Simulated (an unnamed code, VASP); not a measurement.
# YVO4: VASP beside the unnamed code

Aim: how closely do two programs agree when they are given the same cell, functional and k mesh? The cell is taken from a series of runs on this material, whose earlier steps may have relaxed, scaled, displaced or heated it; both programs get it as it stands.

Main program and level: unnamed code; plane waves, with VASP 6.6.1 beside it; HSE06.

## Step 1: The structure

The cell holds 48 atoms: 8 Y, 8 V and 32 O. Cell: a = 9.458 Å, b = 9.458 Å, c = 10.053 Å, α = 57.9°, β = 57.9°, γ = 64.2°. It derives from YVO4 (YVO4 (I4_1/amd)). Nearest the centre at fractional (0.250, 0.250, 0.750): V10 at 0.00 Å, O25 at 1.69 Å, O42 at 1.69 Å, O22 at 1.69 Å, O37 at 1.69 Å, Y1 at 3.12 Å, Y3 at 3.12 Å, O32 at 3.47 Å.

As a file:

```xyz
48
Lattice="0.0000 7.1084 6.2395 7.1084 0.0000 6.2395 7.1084 7.1084 0.0000" Properties=species:S:1:pos:R:3 pbc="T T T"
Y     0.0000    0.0000    0.0000
Y     3.5542    3.5542    3.1198
Y     7.1084    7.1084    6.2395
Y    10.6625   10.6625    9.3593
Y    10.6625    7.1084    4.6796
Y     7.1084    3.5542    7.7994
Y     3.5542    7.1084    4.6796
Y     7.1084   10.6625    7.7994
V     3.5542    3.5542    0.0000
V     7.1084    7.1084    3.1198
V     3.5542    3.5542    6.2395
V     7.1084    7.1084    9.3593
V     7.1084    3.5542    4.6796
V    10.6625    7.1084    7.7994
V     7.1084   10.6625    4.6796
V     3.5542    7.1084    7.7994
O    11.9655    7.1084    6.7189
O     1.3029    3.5542    3.5991
O     4.8571    7.1084    6.7189
O     8.4113   10.6625    9.8386
O    10.6625    4.8571    5.1590
O     7.1084    8.4113    2.0393
O     3.5542    4.8571    5.1590
O     7.1084    8.4113    8.2788
O     7.1084    5.8054    2.0393
O    10.6625    9.3596    5.1590
O     7.1084    5.8054    8.2788
O     3.5542    9.3596    5.1590
O     5.8054    3.5542    3.5991
O     9.3596    7.1084    6.7189
O    12.9138   10.6625    9.8386
O     2.2512    7.1084    6.7189
O     3.5542    1.3029    2.6404
O     7.1084    4.8571    5.7601
O    10.6625    8.4113    8.8799
O     7.1084   11.9655    5.7601
O     8.4113    7.1084    4.2003
O     4.8571    3.5542    7.3200
O     8.4113    7.1084   10.4398
O     4.8571   10.6625    7.3200
O     9.3596    3.5542    7.3200
O     5.8054    7.1084    4.2003
O     9.3596   10.6625    7.3200
O     5.8054    7.1084   10.4398
O     7.1084    2.2512    5.7601
O     3.5542    5.8054    2.6404
O     7.1084    9.3596    5.7601
O    10.6625   12.9138    8.8799
```

## Step 2: VASP: single point, HSE06

A single point takes one fixed geometry, so differences don't come from the geometry; what else differs is listed under the comparison.

Lines of VASP's logs that name or quote its potential files are left out.

The run reads the wave functions of an earlier VASP run, which isn't shown here.

Input file INCAR:

```
SYSTEM = YVO4
PREC = Accurate
ENCUT = 520
EDIFF = 1E-06
NELM = 100
ISMEAR = 0
SIGMA = 0.01
LREAL = Auto
ALGO = Normal
LHFCALC = .TRUE.
AEXX = 0.25
GGA = PE
HFSCREEN = 0.208
LASPH = .TRUE.
NBANDS = 225
PRECFOCK = Fast
LORBIT = 11
LWAVE = .FALSE.
LCHARG = .FALSE.
ISIF = 2
```

Input file POSCAR:

```
YVO4
1.0
    0.0000000000      7.1083579301      6.2395039055
    7.1083579301      0.0000000000      6.2395039055
    7.1083579301      7.1083579301      0.0000000000
Y V O
8 8 32
Direct
    0.0000000000      0.0000000000      0.0000000000
    0.2500000000      0.2500000000      0.2500000000
    0.5000000000      0.5000000000      0.5000000000
    0.7500000000      0.7500000000      0.7500000000
    0.1250000000      0.6250000000      0.8750000000
    0.3750000000      0.8750000000      0.1250000000
    0.6250000000      0.1250000000      0.3750000000
    0.8750000000      0.3750000000      0.6250000000
    0.0000000000      0.0000000000      0.5000000000
    0.2500000000      0.2500000000      0.7500000000
    0.5000000000      0.5000000000      0.0000000000
    0.7500000000      0.7500000000      0.2500000000
    0.1250000000      0.6250000000      0.3750000000
    0.3750000000      0.8750000000      0.6250000000
    0.6250000000      0.1250000000      0.8750000000
    0.8750000000      0.3750000000      0.1250000000
    0.1967656014      0.8800638177      0.8032343986
    0.4467656014      0.1300638177      0.0532343986
    0.6967656014      0.3800638177      0.3032343986
    0.9467656014      0.6300638177      0.5532343986
    0.0050638177      0.8217656014      0.6782343986
    0.2550638177      0.0717656014      0.9282343986
    0.5050638177      0.3217656014      0.1782343986
    0.7550638177      0.5717656014      0.4282343986
    0.0717656014      0.2550638177      0.7449361823
    0.3217656014      0.5050638177      0.9949361823
    0.5717656014      0.7550638177      0.2449361823
    0.8217656014      0.0050638177      0.4949361823
    0.1300638177      0.4467656014      0.3699361823
    0.3800638177      0.6967656014      0.6199361823
    0.6300638177      0.9467656014      0.8699361823
    0.8800638177      0.1967656014      0.1199361823
    0.0532343986      0.3699361823      0.1300638177
    0.3032343986      0.6199361823      0.3800638177
    0.5532343986      0.8699361823      0.6300638177
    0.8032343986      0.1199361823      0.8800638177
    0.2449361823      0.4282343986      0.7550638177
    0.4949361823      0.6782343986      0.0050638177
    0.7449361823      0.9282343986      0.2550638177
    0.9949361823      0.1782343986      0.5050638177
    0.1782343986      0.9949361823      0.3217656014
    0.4282343986      0.2449361823      0.5717656014
    0.6782343986      0.4949361823      0.8217656014
    0.9282343986      0.7449361823      0.0717656014
    0.1199361823      0.8032343986      0.1967656014
    0.3699361823      0.0532343986      0.4467656014
    0.6199361823      0.3032343986      0.6967656014
    0.8699361823      0.5532343986      0.9467656014
```

Input file KPOINTS:

```
Automatic mesh
0
Gamma
1 1 1
0 0 0
```

The projector-augmented-wave data sets are Y_sv, V_sv and O (PBE family, release 64).

Started as:

```bash
$ export OMP_NUM_THREADS=3
$ mpirun -np 1 vasp_gam
```

Numbers of over 12 decimals in the logs are rounded to 6 here.

Output:

```text
[banner, memory and clock lines left out]
running    1 mpi-ranks, on    1 nodes
[...]
Offloading initialized ...    1 GPUs detected
[...]
LDA part: xc-table for (Slater+PW92), standard interpolation
 found WAVECAR, reading the header
 POSCAR, INCAR and KPOINTS ok, starting setup
[...]
reading WAVECAR
 the WAVECAR file was read successfully
 initial charge from wavefunction
 entering main loop
       N       E                     dE             d eps       ncg     rms          rms(c)
DAV:   1    -0.524487473056E+03   -0.52449E+03   -0.15946E+01   500   0.146E+01    0.195E+01
DAV:   2    -0.522995314432E+03    0.14922E+01   -0.80290E+00   507   0.139E+01    0.502E+00
DAV:   3    -0.523068084841E+03   -0.72770E-01   -0.63235E-01   516   0.448E+00    0.271E+00
DAV:   4    -0.523091777777E+03   -0.23693E-01   -0.11832E-01   564   0.118E+00    0.261E+00
[...]
DAV:  13    -0.523074610687E+03   -0.19333E-05   -0.10486E-06   260   0.332E-03    0.187E-02
DAV:  14    -0.523074611904E+03   -0.12169E-05   -0.48771E-07   260   0.203E-03    0.107E-02
DAV:  15    -0.523074612591E+03   -0.68669E-06   -0.25432E-07   260   0.138E-03
   1 F= -.52307461E+03 E0= -.52307461E+03  d E =-.906682-119
```

From OUTCAR (step 2):

```text
  Total        4.3943570      4.3943570      8.0927681      0.0000000     -0.0000000      0.0000000
  in kB       11.1657342     11.1657342     20.5631217      0.0000000     -0.0000000      0.0000000
  external PRESSURE =      14.2981967 kB  Pullay stress =       0.0000000 kB

 POSITION                                       TOTAL-FORCE (eV/Angst)
 -----------------------------------------------------------------------------------
      0.00000      0.00000      0.00000        -0.000000     -0.000000     -0.000000
      3.55418      3.55418      3.11975         0.000000     -0.000000     -0.000000
      7.10836      7.10836      6.23950         0.000000     -0.000000      0.000000
     10.66254     10.66254      9.35926         0.000000     -0.000000      0.000000
     10.66254      7.10836      4.67963        -0.000000     -0.000000     -0.000000
      7.10836      3.55418      7.79938        -0.000000     -0.000000      0.000000
      3.55418      7.10836      4.67963        -0.000000     -0.000000      0.000000
      7.10836     10.66254      7.79938        -0.000000     -0.000000     -0.000000
      3.55418      3.55418      0.00000        -0.000000     -0.000000      0.000000
      7.10836      7.10836      3.11975        -0.000000     -0.000000      0.000000
      3.55418      3.55418      6.23950         0.000000     -0.000000     -0.000000
      7.10836      7.10836      9.35926         0.000000     -0.000000      0.000000
      7.10836      3.55418      4.67963         0.000000     -0.000000      0.000000
     10.66254      7.10836      7.79938         0.000000     -0.000000     -0.000000
[...]
-----------------------------------------------------------------------------------
    total drift:                                0.000265     -0.000365      0.000108

  FREE ENERGIE OF THE ION-ELECTRON SYSTEM (eV)
  ---------------------------------------------------
  free  energy   TOTEN  =      -523.0746125911 eV

  energy  without entropy=     -523.0746125911  energy(sigma->0) =     -523.07461259

[... 3 further parts left out ...]
[key lines of the parts left out:]
E-fermi :   0.5202
```

The run ends at a pressure of 1.43 GPa, with forces up to 0.19 eV/Å.

## Step 3: unnamed code: single point, HSE06

The unnamed code runs on its PAW soft_1 files.

The same cell, functional and mesh now go to the unnamed code.

Input file input.yaml:

```yaml
crystal:
  checkpoint: "../q0_ideal.hrelax.run"
  host: checkpoint
basis:
  ecutwfc: 420
  xc_grid: 2
hamiltonian:
  xc: hse06
  pseudopotentials: { kind: paw, paw: { folder: soft_1 } }
kpoints:
  mp_grid: { grid: [1, 1, 1] }
scf:
  occupations: { method: fixed }
  max_iter: 60
output:
  forces: true
  charged_corrections:
    epsilon: [4.01, 4.01, 4.89]
    static_epsilon: [9.78, 9.78, 15.47]
    defect_position: [0.25, 0.25, 0.75]
  eigenvalues: true
  eigenstates: { localisation: true }
  populations: true
checkpoint:
  read: "../q0_ideal.hrelax.run"
  write: "../q0_ideal.hyb.run"
  compress: false
  write_wavefunctions: true
  write_every: 100000
```

Started as:

```bash
$ dft run input.yaml --threads 8 --pin off --max-ram 17899MiB --backend cpu --events-out ev --progress --plain --runs-dir out
```

Output:

```text
crystal.checkpoint: the structure is that of <dir>, a `relax` run, at its step 4: its result, under hse06 at a charge of 0 e; 48 atoms read, 0 with a starting moment; crystal.structure_sha256 for this input is
exact exchange: scf.exx.singularity resolves to wigner_seitz, which cuts the screened interaction at the faces of the exchange supercell's Wigner-Seitz cell, so that each pair interacts once, at the shortest of its separations (the periodic images that this leaves out come, for a point-like exchange hole, to about 0.021 eV on a filled level). The cut falls within the interaction's reach, and what an exchange supercel [...]
Engine: dft, aarch64-unknown-linux-gnu
Pseudopotentials: kind: paw
Pseudopotential: Y, paw, valence charge 11, recommended cutoff 420 eV (normal), soft_1/Y.paw
Pseudopotential: V, paw, valence charge 13, recommended cutoff 420 eV (normal), soft_1/V.paw
Pseudopotential: O, paw, valence charge 6, recommended cutoff 420 eV (normal), soft_1/O.paw
Functional definition: HSE06
  parameter a = 0.25
  parameter omega = 0.11/bohr
  exchange = pbe_x - a*pbe_x_sr(omega) + a*exact_x_sr(omega)
  correlation = pbe_c
davidson cushion auto → on  (no smearing: the cushion is to keep the highest requested band from converging to the state above it; pin scf.eigensolver.cushion to override)
Crystal: 48 atoms, lattice volume = 630.549 Å³
Basis set: ecut = 420 eV, 12281 PW (Γ), exchange–correlation on 128×128×144 points (8 copies of the dense FFT grid, shifted against one another)
Bands: 240, of which v1, the nominal top of the filled ones, is band 192 counted from 1 (191 counted from 0)
Symmetry: 64 space group operations
Space group: I41/amd (ITA 141), of the structure as read, at distance tolerance 8.6e-5 Å
k-points: 1
Non-local potential: Y, projectors of the file, l = 0: 3, l = 1: 2, l = 2: 2, l = 3: 1
Non-local potential: V, projectors of the file, l = 0: 3, l = 1: 2, l = 2: 3, l = 3: 1
Non-local potential: O, projectors of the file, l = 0: 2, l = 1: 2, l = 2: 1
PAW form: soft (Blöchl's): semilocal exchange-correlation on the pseudo side does not see the compensation charge
PAW frozen core: Y, regenerated for the run's functional, and the local potential with it (the file was generated under x = pbe(κ = 0.804, μ = 0.219515), c = pbe(β = 0.066725))
PAW frozen core: V, regenerated for the run's functional, and the local potential with it (the file was generated under x = pbe(κ = 0.804, μ = 0.219515), c = pbe(β = 0.066725))
PAW frozen core: O, regenerated for the run's functional, and the local potential with it (the file was generated under x = pbe(κ = 0.804, μ = 0.219515), c = pbe(β = 0.066725))
PAW one-centre angular grid: Y, 590 points (default); XC on 64 Gauss nodes
PAW one-centre angular grid: V, 590 points (default); XC on 64 Gauss nodes
PAW one-centre angular grid: O, 110 points (default); XC on 96 Gauss nodes
Initial density: read from a saved state, or passed on in memory by an earlier SCF of this step, an earlier step, the calling program or the single point that the run made first
Stability of the state it starts from, as read at its close in the unpolarized treatment: not read, because the functional holds exact exchange (a hybrid, or Hartree-Fock), whose exchange loop this test does not read (fock_operator)
Initial wavefunctions: those read from a saved state, or passed on in memory by an earlier step or the calling program
Functional: x = pbe(κ = 0.804, μ = 0.219515) + 0.25 (exact − pbe) at short range (hse, ω = 0.207870 Å⁻¹), c = pbe(β = 0.066725); HSE06 as pw.x's `hse` composes it (authors' and Libxc's form: `xc: wpbeh`)
Exchange kernel: α = 0.2500, screened, ω = 0.2079 Å⁻¹, Wigner–Seitz truncation, v(0) = 835.3751 eV·Å³, q-mesh 1×1×1, nearest image of the exchange supercell L = 9.46 Å, pair-density grid 40×40×40, without the augmentation charges, whose exchange is taken in its separable form (sized by the pseudopotential files, 54×54×54 at the most)
[...]
greatest PAW one-centre occupation: 1.000 electrons in one spin orbital (limit 2), on the V atom at site 15 (counted from 0), in its partial waves of l = 0
hybrid outer 1: dexx = +1.701e-10 eV, tail = 4.75e-9 eV
Initial density: handed on by an earlier stage of this run
Initial wavefunctions: those handed on with the density
Exchange kernel: α = 0.2500, screened, ω = 0.2079 Å⁻¹, Wigner–Seitz truncation, v(0) = 835.3751 eV·Å³, q-mesh 1×1×1, nearest image of the exchange supercell L = 9.46 Å, pair-density grid 40×40×40, without the augmentation charges, whose exchange is taken in its separable form (sized by the pseudopotential files, 54×54×54 at the most)
Frozen-core exchange: fock
SCF iter   1: F=—  HF=-72317.234542 eV  |F-HF|=—  |Δ(HF+E_count)|=         —  Δρ=6.91e-7  dr2=3.72e-9  ethr=6.18e-12  ⟨swp⟩=7.0  Hψ=540  notcnv=0
SCF iter   2: F=—  HF=-72317.234542 eV  |F-HF|=—  |Δ(HF+E_count)|=   1.48e-9  Δρ=1.23e-6  dr2=1.30e-8  ethr=4.51e-12 (applied; sched 1.00e-12)  ⟨swp⟩=4.0  Hψ=564  notcnv=0  recentre
SCF iter   3: F=-72317.234542 eV  HF=-72317.234542 eV  |F-HF|=4.37e-11  |Δ(HF+E_count)|=   2.14e-9  Δρ=1.08e-7  dr2=5.58e-11  ethr=4.03e-12 (applied; sched 1.00e-12)  ⟨swp⟩=3.0  Hψ=529  notcnv=0
SCF 2 converged in 3 iterations: F = -72317.234542 eV  dr2 = 5.58e-11
  Residual-converged pass: ⟨swp⟩=3.0  Hψ=568  notcnv=0  max |occ|·‖R‖ = 2.6e-7 eV (tolerance 2.7e-7 eV)  dr2=4.96e-11  dr2_onsite=1.06e-11  max |Δocc| = 0.0e0
hybrid outer 2: dexx = +8.913e-11 eV, tail = 1.35e-10 eV, Δε = 1.69e-5 eV (about 1.69e-5 eV left of the loop's levels), ΔF = 3.64e-6 eV/Å (tail 3.18e-4)
hybrid SCF converged: 2 outer / 5 inner (+0 warm-up), last move |dexx| = 8.91e-11 eV, tail = 1.35e-10 eV
Stability not checked: this state was not tested for a lower state beside it, because the functional holds exact exchange (a hybrid, or Hartree-Fock), whose exchange loop this test does not read (fock_operator; see scf.lower_state_search)
Free energy (F): -72317.234542 eV
Frozen-core exchange: fock
Harris-Foulkes:  -72317.234542 eV  (|F-HF|=4.37e-11)
Internal energy: -72317.234542 eV  (E = F + TS)
E sigma→0 (E₀):  -72317.234542 eV
Fermi energy:    5.324707 eV
--- Per-component energies (eV) ---
  E_band       = -4208.250534
  E_kinetic    = 10323.535969
  E_local      = -29651.180885  (includes V_loc(G=0)·N_el)
  E_nonlocal   = 2442.228302
  E_hartree    = 11287.699271
  E_xc         = -3734.542629
  E_vxc        = -4575.291674  (∫ρ·V_xc dr)
  E_exx        = -1209.875890  (= α·E_x^exact, valence–valence)
  E_paw        = -36432.552501  (= ΣΔE_a)
  E_vpaw       = -2903.224029  (= ΣTr[D̂ρ^β])
  E_aug_tail   = 0.035279  (compensation charges beyond the density's cutoff)
  E_ewald      = -25337.238184
  E_core_change = -5.343277  (= ΣΔE_core)
  E_smearing   = -0.000000  (= −TS)
  E_closure    = 0.000004  (closes the sum)
  Σ components = -72317.234542   (vs F -72317.234542, Δ=0.00e0)
--- Forces (eV/Å), atoms counted from 1 ---
  atom   1  Y      0.00000000    -0.00000000    -0.00000000
  atom   2  Y      0.00000000     0.00000000    -0.00000000
  atom   3  Y      0.00000000     0.00000000    -0.00000000
  atom   4  Y      0.00000000     0.00000000    -0.00000000
  atom   5  Y      0.00000000     0.00000000     0.00000000
  atom   6  Y      0.00000000    -0.00000000     0.00000000
  atom   7  Y      0.00000000     0.00000000     0.00000000
  atom   8  Y      0.00000000     0.00000000     0.00000000
  atom   9  V     -0.00000000     0.00000000     0.00000000
  atom  10  V      0.00000000    -0.00000000     0.00000000
  atom  11  V     -0.00000000    -0.00000000     0.00000000
  atom  12  V      0.00000000    -0.00000000    -0.00000000
  atom  13  V      0.00000000     0.00000000     0.00000000
  atom  14  V      0.00000000     0.00000000    -0.00000000
  atom  15  V      0.00000000    -0.00000000     0.00000000
  atom  16  V      0.00000000    -0.00000000     0.00000000
  atom  17  O      0.00601027     0.00000000     0.00053653
  atom  18  O      0.00601027     0.00000000     0.00053653
  atom  19  O      0.00601027     0.00000000     0.00053653
  atom  20  O      0.00601027     0.00000000     0.00053653
  atom  21  O      0.00000000     0.00601027     0.00053653
  atom  22  O      0.00000000     0.00601027     0.00053653
  atom  23  O      0.00000000     0.00601027     0.00053653
  atom  24  O      0.00000000     0.00601027     0.00053653
[...]
atom  41  O     -0.00601027    -0.00000000    -0.00053653
  atom  42  O     -0.00601027     0.00000000    -0.00053653
  atom  43  O     -0.00601027    -0.00000000    -0.00053653
  atom  44  O     -0.00601027    -0.00000000    -0.00053653
  atom  45  O      0.00000000    -0.00601027    -0.00053653
  atom  46  O      0.00000000    -0.00601027    -0.00053653
  atom  47  O      0.00000000    -0.00601027    -0.00053653
  atom  48  O      0.00000000    -0.00601027    -0.00053653
  max |Σ_I F_I| component: 3.36e-25 eV/Å
--- Band table (eV) ---
  k-point 0: bands = [... 188 lower, 4.9856, 4.9856, 4.9856, 5.3247, 9.9484, 10.8057, 10.8361, 10.8361, ... 44 higher]
--- Löwdin populations: 48 sites ---
  site symbol       q [e]
     0      Y      9.6965
     1      Y      9.6965
     2      Y      9.6965
     3      Y      9.6965
     4      Y      9.6965
     5      Y      9.6965
     6      Y      9.6965
     7      Y      9.6965
     8      V     11.3967
     9      V     11.3967
    10      V     11.3967
    11      V     11.3967
    12      V     11.3967
    13      V     11.3967
    14      V     11.3967
    15      V     11.3967
    16      O      6.6786
    17      O      6.6786
    18      O      6.6786
    19      O      6.6786
    20      O      6.6786
    21      O      6.6786
    22      O      6.6786
    23      O      6.6786
[...]
40      O      6.6786
    41      O      6.6786
    42      O      6.6786
    43      O      6.6786
    44      O      6.6786
    45      O      6.6786
    46      O      6.6786
    47      O      6.6786
  spilling = 0.004010 (of n_electrons = 384.000000)
```

Run time: 23 s. Hardware: 8 threads of Arm Neoverse V2, shared host; peak memory 1.5 GiB.

## Step 4: Side by side

Known differences besides the potentials themselves: exact exchange at q = 0 is treated differently, which shows on coarse meshes; VASP keeps PBE cores, the unnamed code makes them for the functional; fixed occupations in the unnamed code, narrow Gaussian smearing in VASP; the cutoff is 420 eV in the unnamed code and 520 eV in VASP (PREC = Accurate, projectors in real space); VASP takes a coarser grid for exact exchange (PRECFOCK = Fast). Total energies have different zeros and are not compared.

Both answers:

```
              quantity  unnamed  VASP  difference
gap on the k mesh (eV)   4.624  4.614      +0.010
```

Forces on 7 of the 48 atoms, those with the largest forces and the largest differences (eV/Å; atoms numbered as in POSCAR):

```csv
atom,"unnamed code x, y, z","VASP x, y, z"
O26,"0.000, -0.006, 0.001","0.000, -0.159, -0.110"
O27,"0.000, -0.006, 0.001","0.000, -0.159, -0.110"
O28,"0.000, -0.006, 0.001","0.000, -0.159, -0.110"
O29,"-0.006, 0.000, 0.001","-0.159, 0.000, -0.110"
O30,"-0.006, 0.000, 0.001","-0.159, 0.000, -0.110"
O31,"-0.006, 0.000, 0.001","-0.159, 0.000, -0.110"
O32,"-0.006, 0.000, 0.001","-0.159, 0.000, -0.110"
```

The forces differ by 89 meV/Å r.m.s., where the r.m.s. force is 0.003 eV/Å in the unnamed code and 0.091 eV/Å in VASP: the atoms lie near their places of rest in the unnamed code, so a percentage would say little (all taken over all components). A gap on the mesh is an upper bound, since the band edges may lie between its points.

## Step 5: Summary of results

```
r.m.s. force difference (single point, HSE06) : 89 meV/Å
```

In words: The r.m.s. force difference is 89 meV/Å (single point, HSE06), beyond the 12 meV/Å picked in this series as the mark of a large difference. What causes the difference of the single point, HSE06 pair stays open here. Such differences can come from data sets, numerical settings and the points named under the comparisons, not from the functional's error against experiment.

[Lines on the potential files, build, host, timing and source positions are cut from VASP's logs without a mark.]

[Logs are printed without paths, hosts, clocks, repeated set-up lines and the standing remarks that a program may print on its own settings, such as how far it seeks lower states.]

[Hosts, paths, dates, database ids (printed as entryN), source tags and the programs' standing remarks are cut or masked in the printed files.]

[VASP runs that did not converge can be left out without a line of their own.]
